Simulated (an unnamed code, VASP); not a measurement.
## Cross-check of InAs between VASP and the unnamed code

Wanted: the spread between two codes on one cell, functional and k mesh. The cell is taken from a series of runs on this material, whose earlier steps may have relaxed, scaled, displaced or heated it; both programs get it as it stands.

Method: plane waves, with VASP 6.6.1 beside it; PBE0, in the unnamed code.

**1. Starting point**

Symmetry: F-43m, No. 216, cubic system. The conventional cell has a = 6.036 Å, b = 6.036 Å, c = 6.036 Å, α = 90.00°, β = 90.00°, γ = 90.00°. In has 4 As at 2.61 Å nearest. Nearest to As lie 4 In at 2.61 Å. Farther neighbours are not listed.

**2. VASP: single point, PBE0**

With cell and atoms fixed, the geometry can't cause a difference; cores, projectors, grids and the points listed under the comparison can.

Lines of VASP's logs that name or quote its potential files are left out.

The run reads the wave functions of an earlier VASP run, which isn't shown here.

Contents of INCAR:

```
SYSTEM = InAs
PREC = Accurate
ENCUT = 400
EDIFF = 1E-06
NELM = 100
ISMEAR = -1
SIGMA = 0.02
LREAL = .FALSE.
ALGO = Normal
LHFCALC = .TRUE.
AEXX = 0.25
GGA = PE
LASPH = .TRUE.
NBANDS = 15
PRECFOCK = Fast
LORBIT = 11
LWAVE = .FALSE.
LCHARG = .FALSE.
KPAR = 8
ISIF = 2
```

Contents of POSCAR:

```
InAs
1.0
    0.0000000000      3.0180000000      3.0180000000
    3.0180000000      0.0000000000      3.0180000000
    3.0180000000      3.0180000000      0.0000000000
In As
1 1
Direct
    0.0000000000      0.0000000000      0.0000000000
    0.2500000000      0.2500000000      0.2500000000
```

Contents of KPOINTS:

```
Automatic mesh
0
Gamma
4 4 4
0 0 0
```

The projector-augmented-wave data sets are In_d and As (PBE family, release 64).

Started as:

```bash
mpirun -np 8 vasp_std
```

Numbers of over 12 decimals in the logs are rounded to 6 here.

Log:

```text
[banner, memory and clock lines left out]
running    8 mpi-ranks, on    1 nodes
 distrk:  each k-point on    1 cores,    8 groups
 distr:  one band on    1 cores,    1 groups

 POSCAR found type information on POSCAR InAs
 POSCAR found :  2 types and       2 ions
|                                                                             |
|           W    W    AA    RRRRR   N    N  II  N    N   GGGG   !!!           |
|           W    W   A  A   R    R  NN   N  II  NN   N  G    G  !!!           |
|           W    W  A    A  R    R  N N  N  II  N N  N  G       !!!           |
|           W WW W  AAAAAA  RRRRR   N  N N  II  N  N N  G  GGG   !            |
|           WW  WW  A    A  R   R   N   NN  II  N   NN  G    G                |
|           W    W  A    A  R    R  N    N  II  N    N   GGGG   !!!           |
|                                                                             |
|     For optimal performance we recommend to set                             |
|       NCORE = 2 up to number-of-cores-per-socket                            |
|     NCORE specifies how many cores store one orbital (NPAR=cpu/NCORE).      |
|     This setting can greatly improve the performance of VASP for DFT.       |
|     The default, NCORE=1 might be grossly inefficient on modern             |
|     multi-core architectures or massively parallel machines. Do your        |
|     Unfortunately you need to use the default for GW and RPA                |
|     calculations (for HF NCORE is supported but not extensively tested      |
|     yet).                                                                   |
|                                                                             |

 LDA part: xc-table for (Slater+PW92), standard interpolation
 found WAVECAR, reading the header
 POSCAR, INCAR and KPOINTS ok, starting setup
 FFT: planning ... GRIDC
 FFT: planning ... GRID_SOFT
 FFT: planning ... GRID
 reading WAVECAR
 the WAVECAR file was read successfully
 initial charge from wavefunction
 entering main loop
       N       E                     dE             d eps       ncg     rms          rms(c)
DAV:   1    -0.999134678448E+01   -0.99913E+01   -0.55337E-01   275   0.838E+00    0.392E+00
DAV:   2    -0.100189731849E+02   -0.27626E-01   -0.44515E-02   315   0.136E+00    0.421E+00
DAV:   3    -0.100183429597E+02    0.63023E-03   -0.14106E-03   313   0.420E-01    0.283E+00
DAV:   4    -0.100179282733E+02    0.41469E-03   -0.28420E-04   323   0.185E-01    0.182E+00
DAV:   5    -0.100178066660E+02    0.12161E-03   -0.85803E-05   283   0.924E-02    0.112E+00
DAV:   6    -0.100177727887E+02    0.33877E-04   -0.27184E-05   306   0.506E-02    0.696E-01
DAV:   7    -0.100177621313E+02    0.10657E-04   -0.55622E-06   275   0.255E-02    0.427E-01
DAV:   8    -0.100177590473E+02    0.30840E-05   -0.20644E-06   268   0.136E-02    0.261E-01
DAV:   9    -0.100177585229E+02    0.52444E-06   -0.71043E-07   197   0.722E-03
   1 F= -.10017759E+02 E0= -.10017759E+02  d E =-.160105E-11
```

Hardware: 8 MPI ranks of Intel Xeon 6975P-C (Granite Rapids), shared host.

From OUTCAR (step 2):

```text
ion  position               nearest neighbor table
   1  0.000  0.000  0.000-   2 2.61   2 2.61   2 2.61   2 2.61
   2  0.250  0.250  0.250-   1 2.61   1 2.61   1 2.61   1 2.61

  LATTYP: Found a face centered cubic cell.
 ALAT       =     6.0360000000

 Subroutine GETGRP returns: Found 24 space group operations
 (whereof 24 operations were pure point group operations)

The static configuration has the point symmetry T_d .

 Found      8 irreducible k-points:

   k-points           NKPTS =      8   k-points in BZ     NKDIM =     64   number of bands    NBANDS=     15

   dimension x,y,z NGX =    28 NGY =   28 NGZ =   28
   dimension x,y,z NGXF=    56 NGYF=   56 NGZF=   56

   ENCUT  =  400.0 eV  29.40 Ry    5.42 a.u.   6.96  6.96  6.96*2*pi/ulx,y,z

   NELECT =      18.0000    total number of electrons

 k-points in reciprocal lattice and weights: Automatic mesh
   0.00000000  0.00000000  0.00000000       0.016
   0.25000000  0.00000000  0.00000000       0.125
   0.50000000  0.00000000  0.00000000       0.062
   0.25000000  0.25000000  0.00000000       0.094
   0.50000000  0.25000000  0.00000000       0.375
  -0.25000000  0.25000000  0.00000000       0.188
   0.50000000  0.50000000  0.00000000       0.047
  -0.25000000  0.50000000  0.25000000       0.094

  exchange ACFDT corr.  =         0.00000000  see jH, gK, PRB 81, 115126

 average (electrostatic) potential at core
       1 -89.9678       2 -45.3190

 E-fermi :   4.2843

 k-point     1 :       0.0000    0.0000    0.0000
  band No.  band energies     occupation
    ...
      5     -12.2743      2.00000
      6      -9.3178      2.00000
      7       3.8022      2.00000
      8       3.8022      2.00000
      9       3.8022      2.00000
     10       5.1048      0.00000
     11       9.2052      0.00000
     12       9.2052      0.00000
     13       9.2052      0.00000
     14      13.0098      0.00000
    ...

 k-point     2 :       0.2500    0.0000    0.0000
  band No.  band energies     occupation
    ...
      5     -12.2734      2.00000
      6      -8.6524      2.00000
      7      -0.1469      2.00000
      8       3.1805      2.00000
      9       3.1805      2.00000
     10       6.5098      0.00000
     11       9.9721      0.00000
     12       9.9721      0.00000
     13      10.5782      0.00000
     14      13.7791      0.00000
    ...

 k-point     3 :       0.5000    0.0000    0.0000
  band No.  band energies     occupation
    ...
      5     -12.2672      2.00000
      6      -7.6814      2.00000
      7      -2.5452      2.00000
      8       2.7111      2.00000
      9       2.7111      2.00000
     10       6.1993      0.00000
     11       9.9942      0.00000
     12       9.9942      0.00000
     13      12.2390      0.00000
     14      14.6884      0.00000
    ...

  Total        0.6623378      0.6623378      0.6623378     -0.0000000      0.0000000      0.0000000
  in kB       19.3020063     19.3020063     19.3020063     -0.0000000      0.0000000      0.0000000
  external PRESSURE =      19.3020063 kB  Pullay stress =       0.0000000 kB

  energy-cutoff  :      400.00
  volume of cell :       54.98
      direct lattice vectors                 reciprocal lattice vectors
     0.000000000  3.018000000  3.018000000    -0.165672631  0.165672631  0.165672631
     3.018000000  0.000000000  3.018000000     0.165672631 -0.165672631  0.165672631
     3.018000000  3.018000000  0.000000000     0.165672631  0.165672631 -0.165672631

 POSITION                                       TOTAL-FORCE (eV/Angst)
 -----------------------------------------------------------------------------------
      0.00000      0.00000      0.00000         0.000000      0.000000      0.000000
      1.50900      1.50900      1.50900        -0.000000     -0.000000     -0.000000
 -----------------------------------------------------------------------------------
    total drift:                                0.000019      0.000017      0.000016

  FREE ENERGIE OF THE ION-ELECTRON SYSTEM (eV)
  ---------------------------------------------------
  free  energy   TOTEN  =       -10.0177585229 eV

  energy  without entropy=      -10.0177585229  energy(sigma->0) =      -10.01775852

 total charge
# of ion       s       p       d       tot
------------------------------------------
    1        0.850   0.764   9.908  11.522
    2        1.213   1.644   0.022   2.879
--------------------------------------------------
tot          2.063   2.409   9.929  14.401

[... 3 further parts left out ...]
```

The k-mesh is coarse for unscreened exact exchange, which converges slowly with it.

[end of part 1 of 2]

[Lines on the potential files, build, host, timing and source positions are cut from VASP's logs without a mark.]

[Logs are printed without paths, hosts, clocks, repeated set-up lines and the standing remarks that a program may print on its own settings, such as how far it seeks lower states.]

[Hosts, paths, dates, database ids (printed as entryN), source tags and the programs' standing remarks are cut or masked in the printed files.]

[VASP runs that did not converge can be left out without a line of their own.]
